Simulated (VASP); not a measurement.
# Ir3Os: single point with PBEsol

The system is Ir3Os.

```
Os Ir
1.0
     3.82698    0.00000    0.00000
     0.00000    3.82698    0.00000
     0.00000    0.00000    3.82698
Os Ir
1 3
Direct
  0.00000 0.00000 0.00000
  0.00000 0.50000 0.50000
  0.50000 0.50000 0.00000
  0.50000 0.00000 0.50000
```

| Quantity | Value |
| --- | --- |
| Program | VASP 6.6.1 |
| Task | single point |
| Functional | PBEsol |
| Potentials or basis | VASP PAW PBE potentials, release 64 (Os, Ir) |
| Cutoff | 520 eV |
| k mesh | 7 × 7 × 7 |
| Occupations | fermi-dirac, width 0.05 eV |
| Spin | no spin polarisation |

```yaml
Pressure: 0.9 GPa
Band_gap_on_the_k_mesh: zero (an odd number of electrons rules out a gap without spin polarisation)
```

Levels at points of the mesh, in eV from the Fermi level:
```tsv
k point	band 14	band 15	band 16	band 17	band 18	band 19	band 20	band 21
(0.00, 0.00, 0.00)	1.42	1.42	1.44	1.44	1.44	1.71	1.71	1.71
```

Wall time 25 s on 1 thread of Intel(R) Xeon(R) Platinum 8488C (Sapphire Rapids), with other jobs on the host, peak memory 0.17 GiB.

Caveat: the PAW data sets were made with another functional, which shifts forces and pressure a little; spin-orbit coupling is left out, which moves the levels of the heavy elements.
